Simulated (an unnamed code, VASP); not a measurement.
**ScCu: VASP beside the unnamed code**

Aim: how closely do two programs agree when they are given the same cell, functional and k mesh? The cell is taken from a series of runs on this material, whose earlier steps may have relaxed, scaled, displaced or heated it; both programs get it as it stands.

Method: plane waves, with VASP 6.6.1 beside it; PBE, in the unnamed code.

### Step 1. The starting structure

Symmetry: Pm-3m, No. 221, cubic system. The conventional cell has a = 3.256 Å, b = 3.256 Å, c = 3.256 Å, α = 90.00°, β = 90.00°, γ = 90.00°. Sc has 8 Cu at 2.82 Å nearest. Nearest to Cu lie 8 Sc at 2.82 Å. Farther neighbours are not listed.

### Step 2. The unnamed code: single point, PBE

The unnamed code runs on its default PAW (the set named soft_2) files.

A single point takes one fixed geometry, so differences don't come from the geometry; what else differs is listed under the comparison.

input.yaml reads:

```yaml
crystal:
  lattice:
    - [3.256, 0.0, 0.0]
    - [0.0, 3.256, 0.0]
    - [0.0, 0.0, 3.256]
  atoms:
    - { symbol: Sc, position: [0.5, 0.5, 0.5] }
    - { symbol: Cu, position: [0.0, 0.0, 0.0], spin: 0.491 }
magnetization:
  spin_polarized: true
  initial_magnetization: 0.491
  spin_locking: { lock_magnetization: hard }
kpoints:
  mp_grid: { grid: [7, 7, 7] }
hamiltonian:
  xc: pbe
scf:
  occupations: { method: fermi_dirac, width: 0.1 }
  max_iter: 120
  convergence: { dr2_threshold: 1.0e-08 }
basis:
  ecutwfc: 420.0
```

On the command line:

```bash
$ dft run input.yaml --threads 1 --pin off --max-ram 2048MiB --backend cpu --events-out ev --progress --plain --runs-dir out
```

Numbers of over 12 decimals in the logs are rounded to 6 here.

The log of the run:

```text
Engine: dft, x86_64-unknown-linux-gnu
Pseudopotentials: kind: paw
Pseudopotential: Sc, paw, valence charge 11, recommended cutoff 420 eV (normal), Sc.paw
Pseudopotential: Cu, paw, valence charge 19, recommended cutoff 420 eV (normal), Cu.paw
Functional definition: PBE
  parameter kappa = 0.804
  parameter beta = 0.066725
  exchange = pbe_x(kappa = kappa, mu = beta*pi^2/3)
  correlation = pbe_c(beta = beta)
Crystal: 2 atoms, lattice volume = 34.519 Å³
Basis set: ecut = 420 eV, 691 PW (Γ)
Bands: 20, of which v1, the nominal top of the filled ones, is band 15 counted from 1 (14 counted from 0)
Symmetry: 48 space group operations
Space group: Pm-3m (ITA 221), of the structure as read, at distance tolerance 3.3e-5 Å
Magnetic group: BNS 221.92 (UNI 1594), of the structure as read, at distance tolerance 3.3e-5 Å
k-points: 20 of 343
Non-local potential: Sc, projectors of the file, l = 0: 3, l = 1: 2, l = 2: 3, l = 3: 1
Non-local potential: Cu, projectors of the file, l = 0: 3, l = 1: 2, l = 2: 3, l = 3: 1
PAW form: soft (Blöchl's): semilocal exchange-correlation on the pseudo side does not see the compensation charge
PAW one-centre angular grid: Sc, 590 points (default); XC on 64 Gauss nodes
PAW one-centre angular grid: Cu, 590 points (default); XC on 64 Gauss nodes
Initial density: superposition of atomic densities (chi_scale 0.1, normalization cell)
Starting moments: Σ|m| = 0.491 μB on 1 of 2 sites
Initial wavefunctions: pseudopotential atomic-orbital guess
Functional: x = pbe(κ = 0.804, μ = 0.219515), c = pbe(β = 0.066725)
SCF iter   1: F=—  HF=-8764.090958 eV  |F-HF|=—  |Δ(HF+E_count)|=         —  Δρ=1.87e-1 (↑1.87e-1 ↓1.82e-1)  dr2=3.58e1  dr2_m=6.52e-3  M=0.491 μB ∫|m|=0.493 μB  β_m=0.30  ethr=3.10e-3  ⟨swp⟩=3.6  Hψ=2929  notcnv=0
preconditioner: auto → none  [metal: Δε(μ)=0.022 eV  Ē_g=4.278 eV  σ=0.100 eV  W_gap=0.05  n_scr=6 (ndim 8)  ℏωp=23.6 eV  f_vac=0.000  D(μ)=3.18/eV (n_scr^D=32)  sad-step TF]
SCF iter   2: F=—  HF=-8763.399544 eV  |F-HF|=—  |Δ(HF+E_count)|=   6.91e-1  Δρ=1.14e-1 (↑4.86e-2 ↓1.14e-1)  dr2=5.16e0  dr2_m=3.72e-1  M=0.491 μB ∫|m|=0.491 μB  β_m=0.25  ethr=3.10e-3  ⟨swp⟩=3.0  Hψ=2296  notcnv=0
SCF iter   3: F=—  HF=-8761.723374 eV  |F-HF|=—  |Δ(HF+E_count)|=    1.68e0  Δρ=4.62e-2 (↑1.33e-2 ↓4.62e-2)  dr2=5.19e-1  dr2_m=1.98e-1  M=0.491 μB ∫|m|=0.491 μB  β_m=0.42  ethr=3.10e-3  ⟨swp⟩=2.0  Hψ=1920  notcnv=0
SCF iter   4: F=—  HF=-8761.589445 eV  |F-HF|=—  |Δ(HF+E_count)|=   1.34e-1  Δρ=3.28e-2 (↑3.28e-2 ↓1.14e-2)  dr2=6.14e-1  dr2_m=3.74e-2  M=0.491 μB ∫|m|=0.491 μB  β_m=0.43  ethr=1.73e-3  ⟨swp⟩=2.9  Hψ=1881  notcnv=0
SCF iter   5: F=—  HF=-8761.522954 eV  |F-HF|=—  |Δ(HF+E_count)|=   6.65e-2  Δρ=8.78e-3 (↑8.78e-3 ↓4.17e-3)  dr2=8.69e-3  dr2_m=1.26e-2  M=0.491 μB ∫|m|=0.491 μB  β_m=0.49  ethr=1.73e-3  ⟨swp⟩=2.2  Hψ=1169  notcnv=0
SCF iter   6: F=—  HF=-8761.527245 eV  |F-HF|=—  |Δ(HF+E_count)|=   4.29e-3  Δρ=5.97e-3 (↑2.25e-3 ↓5.97e-3)  dr2=1.83e-2  dr2_m=1.17e-3  M=0.491 μB ∫|m|=0.491 μB  β_m=0.59  ethr=2.90e-5  ⟨swp⟩=2.0  Hψ=1238  notcnv=0
SCF iter   7: F=—  HF=-8761.525865 eV  |F-HF|=—  |Δ(HF+E_count)|=   1.38e-3  Δρ=3.06e-3 (↑1.11e-3 ↓3.06e-3)  dr2=5.38e-3  dr2_m=3.19e-4  M=0.491 μB ∫|m|=0.491 μB  β_m=0.80  ethr=2.90e-5  ⟨swp⟩=1.1  Hψ=804  notcnv=0
SCF iter   8: F=—  HF=-8761.525226 eV  |F-HF|=—  |Δ(HF+E_count)|=   6.39e-4  Δρ=7.96e-4 (↑2.87e-4 ↓7.96e-4)  dr2=4.05e-4  dr2_m=2.13e-5  M=0.491 μB ∫|m|=0.491 μB  β_m=0.90  ethr=1.79e-5  ⟨swp⟩=1.1  Hψ=808  notcnv=0
SCF iter   9: F=—  HF=-8761.525170 eV  |F-HF|=—  |Δ(HF+E_count)|=   5.63e-5  Δρ=1.33e-5 (↑1.33e-5 ↓5.67e-6)  dr2=7.63e-8  dr2_m=1.77e-8  M=0.491 μB ∫|m|=0.491 μB  β_m=0.95  ethr=1.35e-6  ⟨swp⟩=1.5  Hψ=955  notcnv=0
SCF iter  10: F=—  HF=-8761.525178 eV  |F-HF|=—  |Δ(HF+E_count)|=   8.52e-6  Δρ=4.10e-6 (↑4.10e-6 ↓3.11e-6)  dr2=2.34e-8  dr2_m=8.00e-10  M=0.491 μB ∫|m|=0.491 μB  β_m=0.97  ethr=3.33e-11  ⟨swp⟩=3.0  Hψ=1999  notcnv=0
SCF iter  11: F=-8761.525178 eV  HF=-8761.525178 eV  |F-HF|=2.10e-9  |Δ(HF+E_count)|=   2.02e-9  Δρ=1.88e-6 (↑1.25e-6 ↓1.88e-6)  dr2=2.31e-9  dr2_m=5.91e-11  M=0.491 μB ∫|m|=0.491 μB  ethr=3.33e-11  ⟨swp⟩=2.0  Hψ=1564  notcnv=0
SCF 1 converged in 11 iterations: F = -8761.525178 eV  dr2 = 2.31e-9
  greatest PAW one-centre occupation: 1.000 electrons in one spin orbital (limit 2), on the Cu atom at site 1 (counted from 0), in its partial waves of l = 0
SCF converged after 11 iterations
Stability checked in part: among states of this total moment the steps that led to this state did not find it unstable. No probe was made; neither looks for a lower state of another moment (fixed_total_moment; see scf.lower_state_search)
Magnetization: 0.4910 μB (15.2455 up, 14.7545 down)
Absolute magnetization: 0.4921 μB (∫|ρ↑−ρ↓|, with the PAW one-centre terms)
Spin contamination: 0.0005 ħ² per cell (⟨S²⟩ above its minimum at these occupations)
Per-site moments (μB) at R_I (Å): [(0.202691, 1.163159), (0.100303, 1.163159)]
Free energy (F): -8761.525178 eV
Harris-Foulkes:  -8761.525178 eV  (|F-HF|=2.10e-9)
Internal energy: -8761.465512 eV  (E = F + TS)
E sigma→0 (E₀):  -8761.495345 eV
Entropy (-TS):   -0.059666 eV (-29.833 meV/atom)
Fermi energy:    12.638497 (↑ 12.785853, ↓ 12.491141) eV
--- Per-component energies (eV) ---
  E_band       = -579.416154
  E_kinetic    = 560.966269
  E_local      = -5629.695390  (includes V_loc(G=0)·N_el)
  E_nonlocal   = 467.298810
  E_hartree    = 2414.247523
  E_xc         = -194.474591
  E_vxc        = -245.465397  (∫ρ·V_xc dr)
  E_paw        = -2614.525261  (= ΣΔE_a)
  E_vpaw       = -561.020086  (= ΣTr[D̂ρ^β])
  E_aug_tail   = 0.000244  (compensation charges beyond the density's cutoff)
  E_ewald      = -3765.283118
  E_smearing   = -0.059666  (= −TS)
  E_closure    = -0.000000  (closes the sum)
  Σ components = -8761.525178   (vs F -8761.525178, Δ=0.00e0)
```

The job ended after 2.1 s (1 thread of Intel Xeon Platinum 8259CL at 2.50GHz (Skylake/Cascade Lake), shared host; peak memory 0.34 GiB).

### Step 3. VASP: single point, PBE

The same cell, functional, mesh and smearing now go to VASP, with its own data sets.

Lines of VASP's logs that name or quote its potential files are left out.

INCAR reads:

```
SYSTEM = ScCu
  PREC = Accurate
  ENCUT = 520
  EDIFF = 1E-6
  ISMEAR = -1
  SIGMA = 0.1
  LREAL = .FALSE.
  LASPH = .TRUE.
  NELM = 150
  ALGO = Normal
  ISIF = 2
  LWAVE = .FALSE.
  LCHARG = .FALSE.
  ISPIN = 2
  MAGMOM = 0 0.491
  LORBIT = 11
  NUPDOWN = 0.491
  LMAXMIX = 4
  GGA = PE
  NBANDS = 22
```

POSCAR reads:

```
ScCu
1.0
    3.2560000000      0.0000000000      0.0000000000
    0.0000000000      3.2560000000      0.0000000000
    0.0000000000      0.0000000000      3.2560000000
Sc Cu
1 1
Direct
    0.5000000000      0.5000000000      0.5000000000
    0.0000000000      0.0000000000      0.0000000000
```

KPOINTS reads:

```
regular mesh
0
G
  7 7 7
  0 0 0
```

PAW data sets: Sc_sv and Cu (PBE family, release 64).

On the command line:

```bash
$ mpirun -np 1 vasp_std > vasp.out
```

The log of the run:

```text
[banner, memory and clock lines left out]
POSCAR found type information on POSCAR ScCu
 POSCAR found :  2 types and       2 ions
 LDA part: xc-table for (Slater+PW92), standard interpolation
 POSCAR, INCAR and KPOINTS ok, starting setup
 FFT: planning ... GRIDC
 FFT: planning ... GRID_SOFT
 FFT: planning ... GRID
 WAVECAR not read
 entering main loop
N       E                     dE             d eps       ncg     rms          rms(c)
DAV:   1     0.202889038064E+03    0.20289E+03   -0.10628E+04  1848   0.131E+03
DAV:   2    -0.255227386920E+01   -0.20544E+03   -0.19767E+03  1760   0.335E+02
DAV:   3    -0.122485423219E+02   -0.96963E+01   -0.94550E+01  2074   0.932E+01
DAV:   4    -0.124232615096E+02   -0.17472E+00   -0.17465E+00  2238   0.132E+01
DAV:   5    -0.124258534672E+02   -0.25920E-02   -0.25919E-02  2254   0.143E+00    0.121E+01
DAV:   6    -0.121679342098E+02    0.25792E+00   -0.16760E+01  2138   0.812E+01    0.775E+00
DAV:   7    -0.105409350024E+02    0.16270E+01   -0.43129E+00  2208   0.375E+01    0.143E+00
DAV:   8    -0.105178489841E+02    0.23086E-01   -0.18531E-01  2766   0.383E+00    0.113E+00
DAV:   9    -0.105113620837E+02    0.64869E-02   -0.12447E-01  2430   0.696E+00    0.734E-01
DAV:  10    -0.105001373768E+02    0.11225E-01   -0.25839E-02  2420   0.304E+00    0.885E-02
DAV:  11    -0.105002632208E+02   -0.12584E-03   -0.92437E-04  2932   0.393E-01    0.484E-02
DAV:  12    -0.105002303087E+02    0.32912E-04   -0.61746E-05  2710   0.129E-01    0.205E-02
DAV:  13    -0.105002240928E+02    0.62158E-05   -0.18893E-05  2802   0.716E-02    0.526E-03
DAV:  14    -0.105002238254E+02    0.26743E-06   -0.12923E-06  1286   0.160E-02
   1 F= -.10500224E+02 E0= -.10469896E+02  d E =-.606552E-01  mag=     0.4910
```

Parts of OUTCAR (step 3):

```text
 ion  position               nearest neighbor table
   1  0.500  0.500  0.500-   2 2.82   2 2.82   2 2.82   2 2.82   2 2.82   2 2.82   2 2.82   2 2.82

   2  0.000  0.000  0.000-   1 2.82   1 2.82   1 2.82   1 2.82   1 2.82   1 2.82   1 2.82   1 2.82

The overall configuration has the point symmetry O_h .

----------------------------------------------------------------------------------------

  volume of cell :      34.5186

  direct lattice vectors                    reciprocal lattice vectors
     3.256000000  0.000000000  0.000000000     0.307125307  0.000000000  0.000000000
     0.000000000  3.256000000  0.000000000     0.000000000  0.307125307  0.000000000
     0.000000000  0.000000000  3.256000000     0.000000000  0.000000000  0.307125307

 Following reciprocal coordinates:
            Coordinates               Weight
  0.000000  0.000000  0.000000      1.000000
  0.142857  0.000000  0.000000      6.000000
  0.285714  0.000000  0.000000      6.000000
  0.428571  0.000000  0.000000      6.000000
  0.142857  0.142857  0.000000     12.000000
  0.285714  0.142857  0.000000     24.000000
  0.428571  0.142857  0.000000     24.000000
  0.285714  0.285714  0.000000     12.000000
  0.428571  0.285714  0.000000     24.000000
  0.428571  0.428571  0.000000     12.000000
  0.142857  0.142857  0.142857      8.000000
  0.285714  0.142857  0.142857     24.000000
  0.428571  0.142857  0.142857     24.000000
  0.285714  0.285714  0.142857     24.000000
  0.428571  0.285714  0.142857     48.000000
  0.428571  0.428571  0.142857     24.000000
[...]
3     -22.5965      1.00000
      4     -22.5933      1.00000
      5       0.3566      1.00000
      6       2.0672      1.00000
      7       2.1336      1.00000
      8       2.3864      1.00000
      9       2.4125      1.00000
     10       2.5047      1.00000
     11       5.6341      0.06693
     12       6.2436      0.00016
     13       7.3026      0.00000
     14       7.4050      0.00000
     15       8.2744      0.00000
     16      10.6611      0.00000
     17      13.4500      0.00000
     18      13.7052      0.00000
     19      18.8033      0.00000
     20      19.4747      0.00000
     21      21.0263      0.00000
     22      21.1027      0.00000

 k-point    13 :       0.4286    0.1429    0.1429
  band No.  band energies     occupation
      1     -44.0209      1.00000
      2     -22.7753      1.00000
      3     -22.5886      1.00000
      4     -22.5862      1.00000
      5       1.3480      1.00000
      6       2.0703      1.00000
      7       2.1661      1.00000
      8       2.3294      1.00000
      9       2.4683      1.00000
     10       2.8625      1.00000
     11       4.1544      0.99999
     12       6.3785      0.00004
     13       6.7137      0.00000
     14       7.6645      0.00000
     15       8.4061      0.00000
     16       9.9563      0.00000
     17      14.6093      0.00000
     18      14.9804      0.00000
     19      17.2142      0.00000
     20      17.6032      0.00000
     21      20.8114      0.00000
     22      20.9717      0.00000

 k-point    14 :       0.2857    0.2857    0.1429
  band No.  band energies     occupation
      1     -44.0193      1.00000
      2     -22.6917      1.00000
      3     -22.6844      1.00000
      4     -22.5855      1.00000
      5       1.0309      1.00000
      6       2.0607      1.00000
      7       2.3032      1.00000
      8       2.3681      1.00000
      9       2.3712      1.00000
     10       2.4465      1.00000
     11       5.7591      0.02015
     12       5.9798      0.00226
     13       7.1339      0.00000
     14       7.5968      0.00000
     15       8.0270      0.00000
     16      10.9305      0.00000
     17      12.1495      0.00000
     18      14.3062      0.00000
     19      16.8198      0.00000
     20      19.6847      0.00000
     21      19.9433      0.00000
     22      21.2233      0.00000

 k-point    15 :       0.4286    0.2857    0.1429
  band No.  band energies     occupation
      1     -44.0123      1.00000
      2     -22.7616      1.00000
      3     -22.6785      1.00000
      4     -22.5781      1.00000
      5       1.6070      1.00000
      6       1.9231      1.00000
      7       2.2570      1.00000
      8       2.3219      1.00000
      9       2.4446      1.00000
     10       3.1073      1.00000
     11       4.6615      0.99917
     12       6.0647      0.00097
     13       6.9715      0.00000
     14       8.0933      0.00000
     15       8.2619      0.00000
     16      10.0681      0.00000
     17      12.7266      0.00000
     18      14.8467      0.00000
     19      15.2543      0.00000
     20      18.0494      0.00000
     21      19.6512      0.00000
     22      22.3872      0.00000

------------------------ aborting loop because EDIFF is reached ----------------------------------------

  FORCE on cell =-STRESS in cart. coord.  units (eV):
  Direction    XX          YY          ZZ          XY          YZ          ZX
  --------------------------------------------------------------------------------------
  augment   123.70784   123.70784   123.70784    -0.00000    -0.00000     0.00000
  -------------------------------------------------------------------------------------
  Total        0.2320390      0.2320390      0.2320390      0.0000000      0.0000000      0.0000000
  in kB       10.7700645     10.7700645     10.7700645      0.0000000      0.0000000      0.0000000
  external PRESSURE =      10.7700645 kB  Pullay stress =       0.0000000 kB

 VOLUME and BASIS-vectors are now :
 -----------------------------------------------------------------------------
  energy-cutoff  :      520.00
  volume of cell :       34.52
      direct lattice vectors                 reciprocal lattice vectors
     3.256000000  0.000000000  0.000000000     0.307125307  0.000000000  0.000000000
     0.000000000  3.256000000  0.000000000     0.000000000  0.307125307  0.000000000
     0.000000000  0.000000000  3.256000000     0.000000000  0.000000000  0.307125307

 POSITION                                       TOTAL-FORCE (eV/Angst)
 -----------------------------------------------------------------------------------
      1.62800      1.62800      1.62800         0.000000      0.000000      0.000000
      0.00000      0.00000      0.00000         0.000000      0.000000      0.000000
 -----------------------------------------------------------------------------------
    total drift:                                0.000000      0.000000     -0.000000

  FREE ENERGIE OF THE ION-ELECTRON SYSTEM (eV)
  ---------------------------------------------------
  free  energy   TOTEN  =       -10.5002238254 eV

  energy  without entropy=      -10.4395686385  energy(sigma->0) =      -10.46989623

 total charge
# of ion       s       p       d       tot
------------------------------------------
    1        2.249   6.147   1.005   9.401
    2        0.532   0.338   9.099   9.969
--------------------------------------------------
tot          2.781   6.485  10.104  19.370

 magnetization (x)
# of ion       s       p       d       tot
------------------------------------------
    1        0.010   0.026   0.191   0.227
    2        0.003   0.045   0.036   0.084
--------------------------------------------------
tot          0.013   0.071   0.227   0.311

[... 5 further parts left out ...]
```

The run ends at a pressure of 1.08 GPa.

### Step 4. Side by side

Known differences besides the potentials themselves: the data sets hold 30 valence electrons in the unnamed code (on its default PAW (the set named soft_2) files) and 22 in VASP; the cutoff is 420 eV in the unnamed code and 520 eV in VASP; site moments are counted in spheres of each program's own size. Total energies have different zeros and are not compared.

Compared:

```tsv
quantity	unnamed code	VASP	difference
total moment, fixed by the input (μB)	0.49	0.49	0.00
moment on Sc1 (μB)	0.20	0.23	-0.02
moment on Cu2 (μB)	0.10	0.08	+0.02
```

### Step 5. Outcome

```
difference in moment on Sc1 (single point, PBE) : -0.024 μB
```

**Reading.** The difference in moment on Sc1 is -0.024 μB (single point, PBE). The data sets hold unlike numbers of valence electrons (30 in the unnamed code and 22 in VASP), so part of the differences may come from the potentials. Such differences can come from data sets, numerical settings and the points named under the comparisons, not from the functional's error against experiment.

[Lines on the potential files, build, host, timing and source positions are cut from VASP's logs without a mark.]

[Logs are printed without paths, hosts, clocks, repeated set-up lines and the standing remarks that a program may print on its own settings, such as how far it seeks lower states.]

[Hosts, paths, dates, database ids (printed as entryN), source tags and the programs' standing remarks are cut or masked in the printed files.]

[VASP runs that did not converge can be left out without a line of their own.]
